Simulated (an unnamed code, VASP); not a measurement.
# Cross-check of SnS between VASP and the unnamed code, part 2 of 2

Wanted: the spread between two codes on one cell, functional and k mesh. Of the first pair: The structure shown is the start of the unnamed-code relaxation below; VASP solves that cell, so the two are compared at the walk's first step.

VASP 6.6.1 and the unnamed code.

So far: The structure; the unnamed code: relaxation, PBE with D3(BJ); VASP: single point, PBE with D3(BJ), start cell, pair 1.

## (3) VASP: single point, PBE with D3(BJ), start cell, pair 1 (continued)

Level of this step: PBE with D3(BJ); plane waves and PAW (S, Sn_d) (VASP).

Numbers of over 12 decimals in the logs are rounded to 6 here.

From OUTCAR (step 3):

```text
ion  position               nearest neighbor table
   1  0.852  0.250  0.477-   7 2.66   8 2.71   8 2.71   8 3.20   8 3.20
   2  0.648  0.750  0.977-   8 2.66   7 2.71   7 2.71   7 3.20   7 3.20
   3  0.352  0.250  0.023-   5 2.66   6 2.71   6 2.71   6 3.20   6 3.20
   4  0.148  0.750  0.523-   6 2.66   5 2.71   5 2.71   5 3.20   5 3.20
   5  0.120  0.250  0.105-   3 2.66   4 2.71   4 2.71   4 3.20   4 3.20   8 3.51   8 3.51
   6  0.380  0.750  0.605-   4 2.66   3 2.71   3 2.71   3 3.20   3 3.20   7 3.51   7 3.51
   7  0.620  0.250  0.395-   1 2.66   2 2.71   2 2.71   2 3.20   2 3.20   6 3.51   6 3.51
   8  0.880  0.750  0.895-   2 2.66   1 2.71   1 2.71   1 3.20   1 3.20   5 3.51   5 3.51

  LATTYP: Found a simple orthorhombic cell.
 ALAT       =     4.0788810000
 B/A-ratio  =     1.0320690895
 C/A-ratio  =     2.7879746921

 Subroutine GETGRP returns: Found  8 space group operations
 (whereof  2 operations were pure point group operations)

The static configuration has the point symmetry S_2 .
 The point group associated with its full space group is D_2h.

 Found    243 irreducible k-points:

   k-points           NKPTS =    243   k-points in BZ     NKDIM =    243   number of bands    NBANDS=     49

   dimension x,y,z NGX =    80 NGY =   28 NGZ =   28
   dimension x,y,z NGXF=   160 NGYF=   56 NGZF=   56

   ENCUT  =  400.0 eV  29.40 Ry    5.42 a.u.  18.54  6.65  6.86*2*pi/ulx,y,z

   NELECT =      80.0000    total number of electrons

 k-points in reciprocal lattice and weights: Automatic mesh
   0.00000000  0.00000000  0.00000000       0.001
   0.25000000  0.00000000  0.00000000       0.002
   0.50000000  0.00000000  0.00000000       0.001
   0.00000000  0.06250000  0.00000000       0.002
   0.25000000  0.06250000  0.00000000       0.004
   0.50000000  0.06250000  0.00000000       0.002
   0.00000000  0.12500000  0.00000000       0.002
   0.25000000  0.12500000  0.00000000       0.004
   0.50000000  0.12500000  0.00000000       0.002
[...]
0.25000000  0.50000000  0.50000000       0.002
   0.50000000  0.50000000  0.50000000       0.001

 average (electrostatic) potential at core
       1 -85.2205       2 -85.2205       3 -85.2205       4 -85.2205       5-100.7942
       6-100.7942       7-100.7942       8-100.7942

 E-fermi :   6.4546

 k-point     1 :       0.0000    0.0000    0.0000
  band No.  band energies     occupation
    ...
     36       4.1024      2.00000
     37       4.1128      2.00000
     38       4.6856      2.00000
     39       5.4333      2.00000
     40       5.4485      2.00000
     41       6.8325      0.00000
     42       9.2510      0.00000
     43       9.2847      0.00000
     44       9.2949      0.00000
     45       9.6367      0.00000
    ...

 k-point     2 :       0.2500    0.0000    0.0000
  band No.  band energies     occupation
    ...
     36       4.0299      2.00000
     37       4.0523      2.00000
     38       4.2266      2.00000
     39       5.4488      2.00000
     40       5.4583      2.00000
     41       7.5254      0.00000
     42       9.0378      0.00000
     43       9.0966      0.00000
     44       9.4039      0.00000
     45       9.8647      0.00000
    ...

 k-point     3 :       0.5000    0.0000    0.0000
  band No.  band energies     occupation
    ...
     36       3.8915      2.00000
     37       3.9197      2.00000
     38       3.9197      2.00000
     39       5.4657      2.00000
     40       5.4657      2.00000
     41       8.6632      0.00000
     42       8.6633      0.00000
     43       9.0172      0.00000
     44       9.0173      0.00000
     45      10.1638      0.00000
    ...

 Edisp (eV)   -2.70253

  Total      -2.46636    -2.13791    -0.96494     0.00000    -0.00000     0.00000
  in kB     -20.23704   -17.54202    -7.91751     0.00000    -0.00000     0.00000
  external pressure =      -15.23 kB  Pullay stress =        0.00 kB

  energy-cutoff  :      400.00
  volume of cell :      195.26
      direct lattice vectors                 reciprocal lattice vectors
    11.371817000  0.000000000  0.000000000     0.087936695  0.000000000  0.000000000
     0.000000000  4.078881000  0.000000000     0.000000000  0.245165279  0.000000000
     0.000000000  0.000000000  4.209687000     0.000000000  0.000000000  0.237547352

 POSITION                                       TOTAL-FORCE (eV/Angst)
 -----------------------------------------------------------------------------------
      9.68883      1.01972      2.00707        -0.084886     -0.000000      0.019202
      7.36890      3.05916      4.11191         0.084886      0.000000      0.019202
      4.00292      1.01972      0.09778        -0.084886      0.000000     -0.019202
      1.68299      3.05916      2.20262         0.084886      0.000000     -0.019202
      1.36120      1.01972      0.44146         0.114166     -0.000000      0.026259
      4.32470      3.05916      2.54630        -0.114166      0.000000      0.026259
      7.04711      1.01972      1.66339         0.114166     -0.000000     -0.026259
     10.01061      3.05916      3.76823        -0.114166      0.000000     -0.026259
 -----------------------------------------------------------------------------------
    total drift:                               -0.001555      0.002081      0.001584

  FREE ENERGIE OF THE ION-ELECTRON SYSTEM (eV)
  ---------------------------------------------------
  free  energy   TOTEN  =       -38.1050201408 eV

  energy  without entropy=      -38.1050201408  energy(sigma->0) =      -38.10502014

 total charge
# of ion       s       p       d       tot
------------------------------------------
    1        1.354   2.335   0.000   3.689
    2        1.354   2.335   0.000   3.689
    3        1.354   2.335   0.000   3.689
    4        1.354   2.335   0.000   3.689
    5        1.354   0.712  10.002  12.068
    6        1.354   0.712  10.002  12.068
    7        1.354   0.712  10.002  12.068
    8        1.354   0.712  10.002  12.068
--------------------------------------------------
tot         10.829  12.186  40.010  63.025

[... 3 further parts left out ...]
```

The run ends at a pressure of -1.52 GPa, with forces up to 0.12 eV/Å.

## (4) Differences

Known differences besides the potentials themselves: the cutoff is 420 eV in the unnamed code and 400 eV in VASP. Total energies have different zeros and are not compared.

Forces (eV/Å; atoms numbered as in POSCAR):

```tsv
atom	unnamed code x, y, z	VASP x, y, z
S1	-0.086, 0.000, 0.024	-0.085, 0.000, 0.019
S2	0.086, 0.000, 0.024	0.085, 0.000, 0.019
S3	-0.086, 0.000, -0.024	-0.085, 0.000, -0.019
S4	0.086, 0.000, -0.024	0.085, 0.000, -0.019
Sn5	0.117, 0.000, 0.032	0.114, 0.000, 0.026
Sn6	-0.117, 0.000, 0.032	-0.114, 0.000, 0.026
Sn7	0.117, 0.000, -0.032	0.114, 0.000, -0.026
Sn8	-0.117, 0.000, -0.032	-0.114, 0.000, -0.026
```

The forces differ by 3.3 meV/Å r.m.s., which is 5.6 % of the r.m.s. force of 0.060 eV/Å (both taken over all components).

## (5) the unnamed code: relaxation, PBE with D3(BJ)

This run makes the geometry at which the two programs are then compared. The cell compared in this pair holds 192.97 Å³, against 195.26 Å³ for the pair before.

The structure compared here is the end of the unnamed-code relaxation.

This is the run of step 2 again, met here at its other cell.

## (6) VASP: single point, PBE with D3(BJ), cell relaxed in part, pair 2

The same cell, functional, mesh and smearing now go to VASP, with its own data sets.

Input file INCAR:

```
SYSTEM = SnS
PREC = Accurate
ENCUT = 500
EDIFF = 1E-06
NELM = 120
ISMEAR = 0
SIGMA = 0.02
LREAL = .FALSE.
ALGO = Normal
GGA = PE
IVDW = 12
NBANDS = 49
LORBIT = 11
LWAVE = .FALSE.
LCHARG = .FALSE.
ISIF = 2
LASPH = .TRUE.
GGA_COMPAT = .FALSE.
EFERMI = MIDGAP
KPAR = 2
```

Input file POSCAR:

```
SnS
1.0
   11.3718174127      0.0000000000      0.0000000000
    0.0000000000      4.0788805184      0.0000000000
    0.0000000000      0.0000000000      4.1602963503
S Sn
4 4
Direct
    0.8509973504      0.2500000000      0.4787120480
    0.6490026496      0.7500000000      0.9787120480
    0.3509973504      0.2500000000      0.0212879520
    0.1490026496      0.7500000000      0.5212879520
    0.1210477344      0.2500000000      0.0972368524
    0.3789522656      0.7500000000      0.5972368524
    0.6210477344      0.2500000000      0.4027631476
    0.8789522656      0.7500000000      0.9027631476
```

Input file KPOINTS:

```
Automatic mesh
0
Gamma
4 16 16
0 0 0
```

Potentials, in the order of the species: S and Sn_d (PBE family, release 64).

Started as:

```
mpirun -np 2 vasp_std
```

The program printed:

```text
[... set-up lines as in an earlier step ...]
 entering main loop
       N       E                     dE             d eps       ncg     rms          rms(c)
DAV:   1     0.890725639997E+03    0.89073E+03   -0.36340E+04 25614   0.214E+03
DAV:   2     0.123113715431E+03   -0.76761E+03   -0.74351E+03 23870   0.619E+02
DAV:   3    -0.254243004044E+02   -0.14854E+03   -0.14157E+03 28537   0.211E+02
DAV:   4    -0.362851422027E+02   -0.10861E+02   -0.10679E+02 28377   0.571E+01
[...]
DAV:  12    -0.353795473033E+02    0.20725E-04   -0.81870E-05 31092   0.474E-02    0.139E-02
DAV:  13    -0.353795497242E+02   -0.24210E-05   -0.11182E-05 23533   0.131E-02    0.524E-03
DAV:  14    -0.353795498678E+02   -0.14351E-06   -0.67904E-07 17399   0.566E-03
   1 F= -.38114426E+02 E0= -.38114426E+02  d E =-.891360-124
```

Hardware: 2 MPI ranks of Intel Xeon Platinum 8259CL at 2.50GHz (Skylake/Cascade Lake), shared host.

Parts of OUTCAR (step 6):

```text
 Edisp (eV)   -2.73488

  Total      -1.30050    -1.35665    -0.03765     0.00000     0.00000     0.00000
  in kB     -10.79760   -11.26373    -0.31263     0.00000     0.00000     0.00000
  external pressure =       -7.46 kB  Pullay stress =        0.00 kB

 POSITION                                       TOTAL-FORCE (eV/Angst)
 -----------------------------------------------------------------------------------
      9.67739      1.01972      1.99158         0.000818     -0.000000     -0.004608
      7.38034      3.05916      4.07173        -0.000818      0.000000     -0.004608
      3.99148      1.01972      0.08856         0.000818      0.000000      0.004608
      1.69443      3.05916      2.16871        -0.000818      0.000000      0.004608
      1.37653      1.01972      0.40453        -0.000972     -0.000000     -0.005826
      4.30938      3.05916      2.48468         0.000972     -0.000000     -0.005826
      7.06244      1.01972      1.67561        -0.000972      0.000000      0.005826
      9.99528      3.05916      3.75576         0.000972      0.000000      0.005826
 -----------------------------------------------------------------------------------
    total drift:                                0.000000      0.000000      0.000000

  FREE ENERGIE OF THE ION-ELECTRON SYSTEM (eV)
  ---------------------------------------------------
  free  energy   TOTEN  =       -38.1144264123 eV

  energy  without entropy=      -38.1144264123  energy(sigma->0) =      -38.11442641

[... 1 part as in an earlier step ...]

[... 2 further parts left out ...]
[key lines of the parts left out:]
E-fermi :   6.5827
```

The run ends at a pressure of -0.75 GPa, with forces up to 0.0059 eV/Å.

## (7) Comparison

What differs besides the data sets and the points named for the pairs above, as far as they apply: the cutoff is 420 eV in the unnamed code and 500 eV in VASP; the unnamed code's pressure holds a Pulay correction, VASP's none. Total energies have different zeros and are not compared.

Compared:

```tsv
quantity	unnamed code	VASP	difference
pressure (GPa)	-0.70	-0.75	+0.05
gap on the k mesh (eV)	0.679	0.664	+0.015
```

The largest component of a force difference here is 6 meV/Å. A gap on the mesh is an upper bound, since the band edges may lie between its points.

## (8) Outcome

```
r.m.s. force difference (single point, PBE with D3(BJ), start cell, pair 1)                   : 3.3 meV/Å
difference in gap on the k mesh (single point, PBE with D3(BJ), cell relaxed in part, pair 2) : 0.015 eV
```

The r.m.s. force difference is 3.3 meV/Å (single point, PBE with D3(BJ), start cell, pair 1), within the 12 meV/Å picked in this series as the mark of a large difference. How closely two codes agree says nothing of how well the functional describes the real material.

[Lines on the potential files, build, host, timing and source positions are cut from VASP's logs without a mark.]

[Logs are printed without paths, hosts, clocks, repeated set-up lines and the standing remarks that a program may print on its own settings, such as how far it seeks lower states.]

[Hosts, paths, dates, database ids (printed as entryN), source tags and the programs' standing remarks are cut or masked in the printed files.]

[VASP runs that did not converge can be left out without a line of their own.]
